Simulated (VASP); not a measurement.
# Si (I4/mmm) in VASP: notebook

One crystal, Si, is run at these levels: PBEsol; tasks: single point.

All numbers are computed with VASP 6.6.1; they aren't measurements. Logs are shortened: lines on timing, memory, paths and dates and some standing lists are left out, and cuts for length are marked.

## 1. The crystal as given

Symmetry: I4/mmm, No. 139, tetragonal system. Conventional cell: a = 3.254 Å, b = 3.254 Å, c = 2.641 Å, α = 90.00°, β = 90.00°, γ = 90.00°. Around Si (site symmetry 4/mmm) lie 10 Si at 2.64 to 2.65 Å.

This isn't the form of Si at room conditions, which is diamond.

## 2. Single point, PBEsol

File INCAR:

```
PREC = Accurate ; ENCUT = 520
EDIFF = 1E-6 ; ISMEAR = -1
SIGMA = 0.1 ; LREAL = F
LASPH = T ; NELM = 80
ALGO = Normal ; ISIF = 2
LWAVE = F ; LCHARG = T
GGA = PS ; LELF = T
LVHAR = T ; NBANDS = 8
```

File KPOINTS:

```
Automatic mesh
0
Gamma
  17 17 17
```

File POSCAR:

```
Si
1.0
   -1.6269150000      1.6269150000      1.3203300000
    1.6269150000     -1.6269150000      1.3203300000
    1.6269150000      1.6269150000     -1.3203300000
Si
1
Direct
    0.0000000000      0.0000000000      0.0000000000
```

Potentials or basis: VASP PAW PBE potentials, release 64 (Si).

Launch:

```sh
> cat potpaw_PBE.64/Si/POTCAR > POTCAR
> mpirun -np 1 vasp_std > vasp.out
```

OUTCAR:

```text
PREC = Accurate
   ENCUT = 520
   EDIFF = 1E-6
   ISMEAR = -1
   LREAL = F
   LASPH = T
   NELM = 80
   ISIF = 2
   GGA = PS

 ion  position               nearest neighbor table
   1  0.000  0.000  0.000-

  LATTYP: Found a body centered tetragonal cell.
 ALAT       =     3.2538300000
 C/A-ratio  =     0.8115543836

  Lattice vectors:

 A1 = (  -1.6269150000,   1.6269150000,   1.3203300000)
 A2 = (   1.6269150000,  -1.6269150000,   1.3203300000)
 A3 = (   1.6269150000,   1.6269150000,  -1.3203300000)

Analysis of symmetry for initial positions (statically):
=====================================================================
 Subroutine PRICEL returns:
 Original cell was already a primitive cell.

 Routine SETGRP: Setting up the symmetry group for a
 body centered tetragonal supercell.

 Subroutine GETGRP returns: Found 16 space group operations
 (whereof 16 operations were pure point group operations)
 out of a pool of 16 trial point group operations.

The static configuration has the point symmetry D_4h.

Analysis of symmetry for dynamics (positions and initial velocities):
=====================================================================
 Subroutine PRICEL returns:
 Original cell was already a primitive cell.

 Routine SETGRP: Setting up the symmetry group for a
 body centered tetragonal supercell.

 Subroutine GETGRP returns: Found 16 space group operations
 (whereof 16 operations were pure point group operations)
 out of a pool of 16 trial point group operations.

The dynamic configuration has the point symmetry D_4h.

 Subroutine INISYM returns: Found 16 space group operations
 (whereof 16 operations are pure point group operations),
 and found     1 'primitive' translations

----------------------------------------------------------------------------------------

                                     Primitive cell

  volume of cell :      13.9789

  direct lattice vectors                    reciprocal lattice vectors
    -1.626915000  1.626915000  1.320330000     0.000000000  0.307330131  0.378693205
     1.626915000 -1.626915000  1.320330000     0.307330131  0.000000000  0.378693205
     1.626915000  1.626915000 -1.320330000     0.307330131  0.307330131  0.000000000

  length of vectors
     2.652729942  2.652729942  2.652729942     0.487709292  0.487709292  0.434630439

  position of ions in fractional coordinates (direct lattice)
     0.000000000  0.000000000  0.000000000

  ion indices of the primitive-cell ions
   primitive index   ion index
                 1           1

----------------------------------------------------------------------------------------

 KPOINTS: Automatic mesh

Automatic generation of k-mesh.
 Grid dimensions read from file:
 generate k-points for:   17   17   17

 Generating k-lattice:

  Cartesian coordinates                     Fractional coordinates (reciprocal lattice)
     0.000000000  0.018078243  0.022276071     0.058823529 -0.000000000  0.000000000
     0.018078243  0.000000000  0.022276071    -0.000000000  0.058823529  0.000000000
     0.018078243  0.018078243  0.000000000     0.000000000  0.000000000  0.058823529

  Length of vectors
     0.028688782  0.028688782  0.025566496

  Shift w.r.t. Gamma in fractional coordinates (k-lattice)
     0.000000000  0.000000000  0.000000000

 Subroutine IBZKPT returns following result:
 ===========================================

 Found    405 irreducible k-points:

 Following reciprocal coordinates:
            Coordinates               Weight
  0.000000  0.000000  0.000000      1.000000
  0.058824  0.000000  0.000000      8.000000
  0.117647  0.000000  0.000000      8.000000
  0.176471  0.000000 -0.000000      8.000000
  0.235294  0.000000  0.000000      8.000000
  0.294118  0.000000 -0.000000      8.000000
[... 16 lines left out ...]
 -0.176471  0.058824  0.000000     16.000000
 -0.117647  0.058824 -0.000000     16.000000
 [... further k-points ...]
   k-points           NKPTS =    405   k-points in BZ     NKDIM =    405   number of bands    NBANDS=      8
   number of dos      NEDOS =    301   number of ions     NIONS =      1
   total plane-waves  NPLWV =   8000
   dimension x,y,z NGX =    20 NGY =   20 NGZ =   20
   dimension x,y,z NGXF=    40 NGYF=   40 NGZF=   40
   ions per type =               1
   NGX,Y,Z   is equivalent  to a cutoff of  12.53, 12.53, 12.53 a.u.
   NGXF,Y,Z  is equivalent  to a cutoff of  25.07, 25.07, 25.07 a.u.
 SYSTEM =  unknown system
   PREC   = accura    normal or accurate (medium, high low for compatibility)
   ISTART =      0    job   : 0-new  1-cont  2-samecut
   ICHARG =      2    charge: 1-file 2-atom 10-const
   ISPIN  =      1    spin polarized calculation?
   LNONCOLLINEAR =      F non collinear calculations
   LSORBIT =      F    spin-orbit coupling
   LASPH  =      T    aspherical Exc in radial PAW
   ENCUT  =  520.0 eV  38.22 Ry    6.18 a.u.   4.93  4.93  4.93*2*pi/ulx,y,z
   NELM   =     80;   NELMIN=  2; NELMDL= -5     # of ELM steps
   EDIFF  = 0.1E-05   stopping-criterion for ELM
   LREAL  =      F    real-space projection
   EDIFFG = 0.1E-04   stopping-criterion for IOM
   NSW    =      0    number of steps for IOM
   IBRION =     -1    ionic relax: 0-MD 1-quasi-New 2-CG
   NFREE  =      0    steps in history (QN), initial steepest desc. (CG)
   ISIF   =      2    stress and relaxation
   ISYM   =      2    0-nonsym 1-usesym 2-fastsym
   POTIM  = 0.5000    time-step for ionic-motion
   TEBEG  =    0.0;   TEEND  =   0.0 temperature during run
   PSTRESS=    0.0 pullay stress
   NELECT =       4.0000    total number of electrons
   NUPDOWN=      -1.0000    fix difference up-down
   EMIN   =  10.00;   EMAX   =-10.00  energy-range for DOS
   EFERMI =   0.00;   METHOD = LEGACY
   ISMEAR =    -1;   SIGMA  =   0.10  broadening in eV -4-tet -1-fermi 0-gaus
   EFERMI_NEDOS =   21; number of points for ismear=-14 and -15
   IALGO  =     38    algorithm
   IMIX   =      4    mixing-type and parameters
     AMIX     =   0.40;   BMIX     =  1.00
     AMIX_MAG =   1.60;   BMIX_MAG =  1.00
  volume/ion in A,a.u.               =      13.98        94.33
  Fermi-wavevector in a.u.,A,eV,Ry     =   1.078791  2.038620 15.834333  1.163791
  Thomas-Fermi vector in A             =   2.214739
   LORBIT       =      0    0 simple, 1 ext, 2 COOP (PROOUT), +10 PAW based schemes
   GGA     = PS    functional components
   LHFCALC =     F    Hartree Fock is set to
   AEXX    =    0.0000 exact exchange contribution
   IVDW    =     0    specifies the selected vdW correction
   LEPSILON=     F    determine dielectric tensor
   LRPA    =     F    only Hartree local field effects (RPA)
 non-spin polarized calculation
  energy-cutoff  :      520.00
  volume of cell :       13.98
 maximum number of plane-waves:       388
   NGX =  9   NGY =  9   NGZ =  9

 number of electron       3.9999999 magnetization

 Free energy of the ion-electron system (eV)
  ---------------------------------------------------
  ext. energy  EPLUGINS =         0.00000000
  ---------------------------------------------------
  free energy    TOTEN  =        -5.39783525 eV

  energy without entropy =       -5.38334818  energy(sigma->0) =       -5.39059172

 E-fermi :  10.4760     XC(G=0): -11.3753

 val. band max:       10.4704212325   @ k =  -0.1176  -0.2941   0.0588
 cond. band min:      10.4816355170   @ k =   0.3529   0.2353   0.1765
 fundamental gap:      0.0112142845
 Fermi energy:        10.4760014967

 k-point     1 :       0.0000    0.0000    0.0000
  band No.  band energies     occupation
      1      -4.2154      2.00000
      2      20.1213      0.00000
      3      20.6874      0.00000
      4      20.6874      0.00000
      5      23.5119      0.00000
      6      24.4483      0.00000
      7      25.7882      0.00000
      8      25.7882      0.00000

 k-point     2 :       0.0588    0.0000    0.0000
  band No.  band energies     occupation
      1      -4.0958      2.00000
      2      19.0857      0.00000
      3      20.3288      0.00000
      4      21.7891      0.00000
      5      22.6231      0.00000
      6      24.8553      0.00000
      7      25.1920      0.00000
      8      25.5411      0.00000

 k-point     3 :       0.1176    0.0000    0.0000
  band No.  band energies     occupation
      1      -3.7373      2.00000
      2      17.9859      0.00000
      3      19.5933      0.00000
      4      20.4050      0.00000
      5      22.3981      0.00000
      6      24.7067      0.00000
      7      24.8500      0.00000
      8      26.1672      0.00000

 k-point     4 :       0.1765    0.0000   -0.0000
  band No.  band energies     occupation
      1      -3.1413      2.00000
      2      17.0744      0.00000
      3      17.6949      0.00000
      4      18.8791      0.00000
      5      21.4011      0.00000
      6      23.7208      0.00000
      7      26.2752      0.00000
      8      27.7055      0.00000

 k-point     5 :       0.2353    0.0000    0.0000
  band No.  band energies     occupation
      1      -2.3098      2.00000
      2      14.9534      0.00000
      3      16.3640      0.00000
      4      18.2394      0.00000
      5      20.1183      0.00000
      6      22.6379      0.00000
      7      27.9290      0.00000
      8      28.3105      0.00000
[... 177 lines left out ...]
 k-point    22 :      -0.2353    0.0588   -0.0000
  band No.  band energies     occupation
      1      -2.7651      2.00000
      2      15.2955      0.00000
      3      16.6921      0.00000
      4      18.5735      0.00000
      5      21.3702      0.00000
      6      24.4185      0.00000
      7      27.1685      0.00000
      8      28.6571      0.00000

 k-point    23 :      -0.1765    0.0588    0.0000
  band No.  band energies     occupation
      1      -3.4543      2.00000
      2      16.1099      0.00000
      3      19.3450      0.00000
      4      19.4300      0.00000
      5      22.6524      0.00000
      6      24.7642      0.00000
      7      26.0461      0.00000
      8      27.0321      0.00000

 k-point    24 :      -0.1176    0.0588   -0.0000
  band No.  band energies     occupation
      1      -3.9067      2.00000
      2      17.1109      0.00000
      3      20.1991      0.00000
      4      21.8789      0.00000
      5      22.8397      0.00000
      6      24.7555      0.00000
      7      25.2556      0.00000
      8      26.7446      0.00000

 [... further k-points ...]

------------------------ aborting loop because EDIFF is reached ----------------------------------------

  FORCE on cell =-STRESS in cart. coord.  units (eV):
  Direction    XX          YY          ZZ          XY          YZ          ZX
  --------------------------------------------------------------------------------------
  -------------------------------------------------------------------------------------
  Total        0.1154320      0.1154320      0.0672859      0.0000000      0.0000000      0.0000000
  in kB       13.2301456     13.2301456      7.7119176      0.0000000      0.0000000      0.0000000
  external PRESSURE =      11.3907363 kB  Pullay stress =       0.0000000 kB

 VOLUME and BASIS-vectors are now :
 -----------------------------------------------------------------------------
  energy-cutoff  :      520.00
  volume of cell :       13.98
      direct lattice vectors                 reciprocal lattice vectors
    -1.626915000  1.626915000  1.320330000     0.000000000  0.307330131  0.378693205
     1.626915000 -1.626915000  1.320330000     0.307330131  0.000000000  0.378693205
     1.626915000  1.626915000 -1.320330000     0.307330131  0.307330131  0.000000000

 POSITION                                       TOTAL-FORCE (eV/Angst)
 -----------------------------------------------------------------------------------
      0.00000      0.00000      0.00000         0.000000      0.000000     -0.000000
 -----------------------------------------------------------------------------------
    total drift:                                0.000000      0.000000     -0.000000

  FREE ENERGIE OF THE ION-ELECTRON SYSTEM (eV)
  ---------------------------------------------------
  free  energy   TOTEN  =        -5.3978352537 eV

  energy  without entropy=       -5.3833481798  energy(sigma->0) =       -5.39059172
```

Wall time 21 s (1 thread of Intel Xeon Platinum 8259CL at 2.50GHz (Skylake/Cascade Lake), shared host); peak memory 0.15 GiB.

What came out:

| Property | Result |
| --- | --- |
| Free energy | -5.3978 eV |
| Pressure | 1.1 GPa |
| Band gap on the k mesh | none (metal or under the smearing width) |

Caveat: the PAW data sets were made with another functional, which shifts forces and pressure a little.

## 3. Single point, PBEsol

File INCAR:

```
  ALGO = Normal
  EDIFF = 1E-7
  ENCUT = 520
  GGA = PS
  ISIF = 2
  ISMEAR = -1
  LASPH = True
  LCHARG = False
  LREAL = False
  LWAVE = False
  NBANDS = 8
  NELM = 80
  PREC = Accurate
  SIGMA = 0.1
```

File KPOINTS:

```
k-points
0
Gamma
  17 17 17
```

File POSCAR:

```
Si
1.0
   -1.6563874500      1.6299808500      1.3203300000
    1.6299808500     -1.6563874500      1.3203300000
    1.6238491500      1.6238491500     -1.3528683000
Si
1
Direct
    0.0000000000      0.0000000000      0.0000000000
```

Potentials or basis: VASP PAW PBE potentials, release 64 (Si).

Launch:

```sh
> cat potpaw_PBE.64/Si/POTCAR > POTCAR
> mpirun -np 1 vasp_std > vasp.out
```

OUTCAR:

```text
EDIFF = 1E-7
   ENCUT = 520
   GGA = PS
   ISIF = 2
   ISMEAR = -1
   LASPH = True
   LREAL = False
   NELM = 80
   PREC = Accurate

 ion  position               nearest neighbor table
   1  0.000  0.000  0.000-

  Warning from LATTYP: Got some problem with cell dimensions!
  Tried to take original basis but could not verify dimensions!
  LATTYP: Found a base centered monoclinic cell.
 ALAT       =     2.6409240528
 B/A-ratio  =     1.7598486469
 C/A-ratio  =     0.9846533636
 COS(beta)  =    -0.4828948693

  Lattice vectors:

 A1 = (   1.6563874500,  -1.6299808500,  -1.3203300000)
 A2 = (  -1.6299808500,   1.6563874500,  -1.3203300000)
 A3 = (   1.5974425500,   1.5974425500,   1.2877917000)

Analysis of symmetry for initial positions (statically):
=====================================================================
 Subroutine PRICEL returns:
 Original cell was already a primitive cell.

 Routine SETGRP: Setting up the symmetry group for a
 base centered monoclinic supercell.

 Subroutine GETGRP returns: Found  4 space group operations
 (whereof  4 operations were pure point group operations)
 out of a pool of  4 trial point group operations.

The static configuration has the point symmetry C_2h.

Analysis of symmetry for dynamics (positions and initial velocities):
=====================================================================
 Subroutine PRICEL returns:
 Original cell was already a primitive cell.

 Routine SETGRP: Setting up the symmetry group for a
 base centered monoclinic supercell.

 Subroutine GETGRP returns: Found  4 space group operations
 (whereof  4 operations were pure point group operations)
 out of a pool of  4 trial point group operations.

The dynamic configuration has the point symmetry C_2h.

 Subroutine INISYM returns: Found  4 space group operations
 (whereof  4 operations are pure point group operations),
 and found     1 'primitive' translations

----------------------------------------------------------------------------------------

                                     Primitive cell
[... 107 lines left out ...]
   IMIX   =      4    mixing-type and parameters
     AMIX     =   0.40;   BMIX     =  1.00
     AMIX_MAG =   1.60;   BMIX_MAG =  1.00
  volume/ion in A,a.u.               =      13.97        94.31
  Fermi-wavevector in a.u.,A,eV,Ry     =   1.078900  2.038825 15.837521  1.164025
  Thomas-Fermi vector in A             =   2.214851
   LORBIT       =      0    0 simple, 1 ext, 2 COOP (PROOUT), +10 PAW based schemes
   GGA     = PS    functional components
   LHFCALC =     F    Hartree Fock is set to
   AEXX    =    0.0000 exact exchange contribution
   IVDW    =     0    specifies the selected vdW correction
   LEPSILON=     F    determine dielectric tensor
   LRPA    =     F    only Hartree local field effects (RPA)
 non-spin polarized calculation
  energy-cutoff  :      520.00
  volume of cell :       13.97
 maximum number of plane-waves:       391
   NGX =  9   NGY =  9   NGZ =  9

 number of electron       4.0000000 magnetization

 Free energy of the ion-electron system (eV)
  ---------------------------------------------------
  ext. energy  EPLUGINS =         0.00000000
  ---------------------------------------------------
  free energy    TOTEN  =        -5.39740489 eV

  energy without entropy =       -5.38422595  energy(sigma->0) =       -5.39081542

 E-fermi :  10.4937     XC(G=0): -11.3759

 val. band max:       10.4890339246   @ k =   0.2353   0.0588   0.4706
 cond. band min:      10.4968474961   @ k =   0.2353   0.1176   0.1176
 fundamental gap:      0.0078135715
 Fermi energy:        10.4937128883

 k-point     1 :       0.0000    0.0000    0.0000
  band No.  band energies     occupation
      1      -4.2156      2.00000
      2      20.0802      0.00000
      3      20.2181      0.00000
      4      21.1699      0.00000
      5      23.5097      0.00000
      6      24.4024      0.00000
      7      25.6863      0.00000
      8      25.9125      0.00000
[... 243 lines left out ...]
 k-point    24 :      -0.1176    0.0588   -0.0000
  band No.  band energies     occupation
      1      -3.9085      2.00000
      2      16.7859      0.00000
      3      20.4799      0.00000
      4      22.2054      0.00000
      5      23.0210      0.00000
      6      24.4931      0.00000
      7      25.0538      0.00000
      8      26.8078      0.00000

 [... further k-points ...]
[... 5 lines left out ...]
  --------------------------------------------------------------------------------------
  -------------------------------------------------------------------------------------
  Total        0.1055597      0.1055597      0.1148219      0.0906770     -0.0086906     -0.0086906
  in kB       12.1022924     12.1022924     13.1641981     10.3960050     -0.9963669     -0.9963671
  external PRESSURE =      12.4562610 kB  Pullay stress =       0.0000000 kB

 VOLUME and BASIS-vectors are now :
 -----------------------------------------------------------------------------
  energy-cutoff  :      520.00
  volume of cell :       13.97
      direct lattice vectors                 reciprocal lattice vectors
    -1.656387450  1.629980850  1.320330000     0.006930929  0.311218187  0.381874697
     1.629980850 -1.656387450  1.320330000     0.311218187  0.006930929  0.381874697
     1.623849150  1.623849150 -1.352868300     0.310497202  0.310497202  0.006209944

 POSITION                                       TOTAL-FORCE (eV/Angst)
 -----------------------------------------------------------------------------------
      0.00000      0.00000      0.00000         0.000000     -0.000000     -0.000000
 -----------------------------------------------------------------------------------
    total drift:                                0.000000      0.000000     -0.000000

  FREE ENERGIE OF THE ION-ELECTRON SYSTEM (eV)
  ---------------------------------------------------
  free  energy   TOTEN  =        -5.3974048938 eV

  energy  without entropy=       -5.3842259507  energy(sigma->0) =       -5.39081542
```

OSZICAR:

```text
N       E                     dE             d eps       ncg     rms          rms(c)
DAV:   1    -0.289699586919E+01   -0.28970E+01   -0.18403E+03 22592   0.385E+02
DAV:   2    -0.540777676999E+01   -0.25108E+01   -0.23954E+01 30976   0.304E+01
DAV:   3    -0.542171565126E+01   -0.13939E-01   -0.13925E-01 23768   0.237E+00
DAV:   4    -0.542172887079E+01   -0.13220E-04   -0.13219E-04 34312   0.779E-02
DAV:   5    -0.542172887248E+01   -0.16908E-08   -0.29121E-08 23864   0.612E-04    0.302E+00
DAV:   6    -0.540617930683E+01    0.15550E-01   -0.44977E-03 24072   0.287E-01    0.167E+00
DAV:   7    -0.539744845031E+01    0.87309E-02   -0.87156E-03 24816   0.401E-01    0.136E-01
DAV:   8    -0.539740516897E+01    0.43281E-04   -0.30486E-05 31344   0.411E-02    0.138E-02
DAV:   9    -0.539740526915E+01   -0.10018E-06   -0.33400E-07 26568   0.374E-03    0.126E-03
DAV:  10    -0.539740492003E+01    0.34912E-06   -0.59403E-08 26152   0.101E-03    0.478E-04
DAV:  11    -0.539740489383E+01    0.26201E-07   -0.15613E-09 12504   0.289E-04
   1 F= -.53974049E+01 E0= -.53908154E+01  d E =-.131789E-01
```

Wall time 93 s (1 thread of Intel Xeon Platinum 8259CL at 2.50GHz (Skylake/Cascade Lake), shared host); peak memory 0.22 GiB.

Results:

| Property | Result |
| --- | --- |
| Free energy | -5.3974 eV |
| Pressure | 1.2 GPa |
| Band gap on the k mesh | none (metal or under the smearing width) |

Stress tensor (GPa, compression positive):
```
 1.21  1.04 -0.10
 1.04  1.21 -0.10
-0.10 -0.10  1.32
```

Caveat: the PAW data sets were made with another functional, which shifts forces and pressure a little.

[end of part 1 of 2]
